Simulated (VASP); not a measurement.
# ScF3 (Pm-3m) in VASP: single point with r2SCAN

Aim: the single point of ScF3 with r2SCAN.

Everything below comes from runs of VASP 6.6.1. Logs are shortened: lines on timing, memory, paths and dates and some standing lists are left out, and cuts for length are marked.

## Step 1: The cell of the first run

It takes space group Pm-3m (No. 221, cubic). Conventional cell: a = 4.012 Å, b = 4.012 Å, c = 4.012 Å, α = 90.00°, β = 90.00°, γ = 90.00°. Within 2.7 Å of Sc (site symmetry m-3m) lie 6 F at 2.01 Å. F (site symmetry 4/mmm) has 2 Sc at 2.01 Å within 2.7 Å.

## Step 2: Single point, r2SCAN

Input file POSCAR:

```
ScF3
1.0
    4.0124500000      0.0000000000      0.0000000000
    0.0000000000      4.0124500000      0.0000000000
    0.0000000000      0.0000000000      4.0124500000
Sc F
1 3
Direct
    0.0000000000      0.0000000000      0.0000000000
    0.5000000000      0.0000000000      0.0000000000
    0.0000000000      0.5000000000      0.0000000000
    0.0000000000      0.0000000000      0.5000000000
```

Input file INCAR.step1:

```
PREC     = Accurate       # precision mode
ENCUT    = 660            # plane-wave cutoff, eV
ISMEAR   = 0              # smearing method
SIGMA    = 0.01           # smearing width, eV
LREAL    = F              # projectors in reciprocal space
LASPH    = T              # aspherical terms in the spheres
NELM     = 120            # most SCF steps
NBANDS   = 24             # bands
GGA      = PE             # functional
ALGO     = Normal         # electronic algorithm
EDIFF    = 1E-5           # SCF threshold, eV
LWAVE    = T              # write WAVECAR
LCHARG   = F              # write CHGCAR
GGA_COMPAT= F
```

Input file INCAR.step2:

```
PREC     = Accurate       # precision mode
ENCUT    = 660            # plane-wave cutoff, eV
EDIFF    = 1E-6           # SCF threshold, eV
ISMEAR   = 0              # smearing method
SIGMA    = 0.01           # smearing width, eV
LREAL    = F              # projectors in reciprocal space
LASPH    = T              # aspherical terms in the spheres
NELM     = 120            # most SCF steps
ALGO     = Normal         # electronic algorithm
ISIF     = 2              # what is computed and relaxed
LWAVE    = F              # write WAVECAR
LCHARG   = T              # write CHGCAR
METAGGA  = R2SCAN         # meta-GGA
LMIXTAU  = T            
LELF     = T              # ELF
LVHAR    = T            
NBANDS   = 24             # bands
ISTART   = 1            
GGA_COMPAT= F
```

Input file KPOINTS:

```
Automatic mesh
0
Gamma
  5 5 5
```

Potentials or basis: VASP PAW PBE potentials, release 64 (Sc_sv, F).

Started as:

```console
> cat potpaw_PBE.64/Sc_sv/POTCAR potpaw_PBE.64/F/POTCAR > POTCAR
> cp INCAR.step1 INCAR
> mpirun -np 1 vasp_std > vasp.out
> cp INCAR.step2 INCAR
> mpirun -np 1 vasp_std > vasp.out
```

OUTCAR:

```text
PREC = Accurate
   ENCUT = 660
   EDIFF = 1E-6
   ISMEAR = 0
   LREAL = F
   LASPH = T
   NELM = 120
   ISIF = 2
   METAGGA = R2SCAN
   ISTART = 1

 ion  position               nearest neighbor table
   1  0.000  0.000  0.000-   2 2.01   3 2.01   4 2.01   4 2.01   3 2.01   2 2.01
   2  0.500  0.000  0.000-   1 2.01   1 2.01
   3  0.000  0.500  0.000-   1 2.01   1 2.01
   4  0.000  0.000  0.500-   1 2.01   1 2.01

  LATTYP: Found a simple cubic cell.
 ALAT       =     4.0124500000

  Lattice vectors:

 A1 = (   4.0124500000,   0.0000000000,   0.0000000000)
 A2 = (   0.0000000000,   4.0124500000,   0.0000000000)
 A3 = (   0.0000000000,   0.0000000000,   4.0124500000)

Analysis of symmetry for initial positions (statically):
=====================================================================
 Subroutine PRICEL returns:
 Original cell was already a primitive cell.

 Routine SETGRP: Setting up the symmetry group for a
 simple cubic supercell.

 Subroutine GETGRP returns: Found 48 space group operations
 (whereof 48 operations were pure point group operations)
 out of a pool of 48 trial point group operations.

The static configuration has the point symmetry O_h .

Analysis of symmetry for dynamics (positions and initial velocities):
=====================================================================
 Subroutine PRICEL returns:
 Original cell was already a primitive cell.

 Routine SETGRP: Setting up the symmetry group for a
 simple cubic supercell.

 Subroutine GETGRP returns: Found 48 space group operations
 (whereof 48 operations were pure point group operations)
 out of a pool of 48 trial point group operations.

The dynamic configuration has the point symmetry O_h .

 Subroutine INISYM returns: Found 48 space group operations
 (whereof 48 operations are pure point group operations),
 and found     1 'primitive' translations

----------------------------------------------------------------------------------------

                                     Primitive cell

  volume of cell :      64.5995

  direct lattice vectors                    reciprocal lattice vectors
     4.012450000  0.000000000  0.000000000     0.249224289  0.000000000  0.000000000
[... 63 lines left out ...]
   NGX,Y,Z   is equivalent  to a cutoff of  14.92, 14.92, 14.92 a.u.
   NGXF,Y,Z  is equivalent  to a cutoff of  29.83, 29.83, 29.83 a.u.
 SYSTEM =  unknown system
   PREC   = accura    normal or accurate (medium, high low for compatibility)
   ISTART =      1    job   : 0-new  1-cont  2-samecut
   ICHARG =      0    charge: 1-file 2-atom 10-const
   ISPIN  =      1    spin polarized calculation?
   LNONCOLLINEAR =      F non collinear calculations
   LSORBIT =      F    spin-orbit coupling
   LASPH  =      T    aspherical Exc in radial PAW
   ENCUT  =  660.0 eV  48.51 Ry    6.96 a.u.   8.41  8.41  8.41*2*pi/ulx,y,z
   NELM   =    120;   NELMIN=  2; NELMDL=  0     # of ELM steps
   EDIFF  = 0.1E-05   stopping-criterion for ELM
   LREAL  =      F    real-space projection
[... 7 lines left out ...]
   TEBEG  =    0.0;   TEEND  =   0.0 temperature during run
   PSTRESS=    0.0 pullay stress
   NELECT =      32.0000    total number of electrons
   NUPDOWN=      -1.0000    fix difference up-down
   EMIN   =  10.00;   EMAX   =-10.00  energy-range for DOS
   EFERMI =   0.00;   METHOD = LEGACY
   ISMEAR =     0;   SIGMA  =   0.01  broadening in eV -4-tet -1-fermi 0-gaus
   EFERMI_NEDOS =   21; number of points for ismear=-14 and -15
   IALGO  =     38    algorithm
   IMIX   =      4    mixing-type and parameters
     AMIX     =   0.40;   BMIX     =  1.00
     AMIX_MAG =   1.60;   BMIX_MAG =  1.00
  volume/ion in A,a.u.               =      16.15       108.98
  Fermi-wavevector in a.u.,A,eV,Ry     =   1.295334  2.447827 22.829091  1.677891
  Thomas-Fermi vector in A             =   2.426861
   LORBIT       =      0    0 simple, 1 ext, 2 COOP (PROOUT), +10 PAW based schemes
   METAGGA = R2SCAN    functional components
   LHFCALC =     F    Hartree Fock is set to
   AEXX    =    0.0000 exact exchange contribution
   IVDW    =     0    specifies the selected vdW correction
   LEPSILON=     F    determine dielectric tensor
   LRPA    =     F    only Hartree local field effects (RPA)
 non-spin polarized calculation
 Gauss-broadening in eV      SIGMA  =   0.01
  energy-cutoff  :      660.00
  volume of cell :       64.60
 maximum number of plane-waves:      2517
 NGX is ok and might be reduce to    36
   NGX = 17   NGY = 17   NGZ = 17

 number of electron      31.9999988 magnetization

 Free energy of the ion-electron system (eV)
  ---------------------------------------------------
  ext. energy  EPLUGINS =         0.00000000
  ---------------------------------------------------
  free energy    TOTEN  =       -37.63409458 eV

  energy without entropy =      -37.63409458  energy(sigma->0) =      -37.63409458

 E-fermi :  -3.9185     XC(G=0):  -8.6551

 val. band max:       -4.1395371013   @ k =   0.4000   0.4000   0.4000
 cond. band min:       3.0126369130   @ k =   0.0000   0.0000   0.0000
 fundamental gap:      7.1521740143
 Fermi energy:        -3.9184819362

 k-point     1 :       0.0000    0.0000    0.0000
  band No.  band energies     occupation
      1     -51.6140      2.00000
      2     -29.3131      2.00000
      3     -29.3131      2.00000
      4     -29.3131      2.00000
      5     -25.2761      2.00000
      6     -25.0260      2.00000
[... 259 lines left out ...]
     23      10.6819      0.00000
     24      11.5334      0.00000

------------------------ aborting loop because EDIFF is reached ----------------------------------------

  FORCE on cell =-STRESS in cart. coord.  units (eV):
  Direction    XX          YY          ZZ          XY          YZ          ZX
  --------------------------------------------------------------------------------------
  -------------------------------------------------------------------------------------
  Total        0.8322959      0.8322959      0.8322959     -0.0000000      0.0000000     -0.0000000
  in kB       20.6423633     20.6423633     20.6423633     -0.0000000      0.0000000     -0.0000000
  external PRESSURE =      20.6423633 kB  Pullay stress =       0.0000000 kB

 VOLUME and BASIS-vectors are now :
 -----------------------------------------------------------------------------
  energy-cutoff  :      660.00
  volume of cell :       64.60
      direct lattice vectors                 reciprocal lattice vectors
     4.012450000  0.000000000  0.000000000     0.249224289  0.000000000  0.000000000
     0.000000000  4.012450000  0.000000000     0.000000000  0.249224289  0.000000000
     0.000000000  0.000000000  4.012450000     0.000000000  0.000000000  0.249224289

 POSITION                                       TOTAL-FORCE (eV/Angst)
 -----------------------------------------------------------------------------------
      0.00000      0.00000      0.00000         0.000000      0.000000      0.000000
      2.00623      0.00000      0.00000         0.000000      0.000000      0.000000
      0.00000      2.00623      0.00000         0.000000      0.000000      0.000000
      0.00000      0.00000      2.00623         0.000000      0.000000      0.000000
 -----------------------------------------------------------------------------------
    total drift:                                0.000000      0.000000     -0.000000

  FREE ENERGIE OF THE ION-ELECTRON SYSTEM (eV)
  ---------------------------------------------------
  free  energy   TOTEN  =       -37.6340945849 eV

  energy  without entropy=      -37.6340945849  energy(sigma->0) =      -37.63409458
```

OSZICAR.step1:

```text
N       E                     dE             d eps       ncg     rms          rms(c)
DAV:   1     0.444186836080E+03    0.44419E+03   -0.17553E+04   480   0.163E+03
DAV:   2     0.795280958804E+01   -0.43623E+03   -0.40838E+03   616   0.468E+02
DAV:   3    -0.311621732697E+02   -0.39115E+02   -0.38736E+02   664   0.159E+02
DAV:   4    -0.321431935939E+02   -0.98102E+00   -0.97994E+00   576   0.259E+01
DAV:   5    -0.321759123376E+02   -0.32719E-01   -0.32717E-01   640   0.437E+00    0.164E+01
DAV:   6    -0.275929898317E+02    0.45829E+01   -0.12938E+01   696   0.467E+01    0.715E+00
DAV:   7    -0.275474708584E+02    0.45519E-01   -0.84923E-01   640   0.688E+00    0.415E+00
DAV:   8    -0.275287180425E+02    0.18753E-01   -0.26674E-01   664   0.514E+00    0.820E-01
DAV:   9    -0.275355452800E+02   -0.68272E-02   -0.21363E-01   672   0.333E+00    0.115E+00
DAV:  10    -0.275199471697E+02    0.15598E-01   -0.69898E-02   608   0.252E+00    0.154E-01
DAV:  11    -0.275200380793E+02   -0.90910E-04   -0.22281E-03   648   0.783E-01    0.110E-01
DAV:  12    -0.275199010951E+02    0.13698E-03   -0.19124E-04   560   0.273E-01    0.950E-03
DAV:  13    -0.275199029686E+02   -0.18735E-05   -0.28088E-05   552   0.557E-02
   1 F= -.27519903E+02 E0= -.27519903E+02  d E =-.462382-173
```

Wall time 40 s (1 thread of Intel Xeon 6975P-C (Granite Rapids), shared host); peak memory 0.22 GiB.

What came out:

- Free energy: -37.6341 eV
- Pressure: 2.1 GPa
- Band gap on the k mesh: 7.15 eV, indirect (least direct gap 7.61 eV)

Caveat: the PAW data sets were made with another functional, which shifts forces and pressure a little. r2SCAN opens gaps a little over a GGA but as a rule still falls short of measured ones.
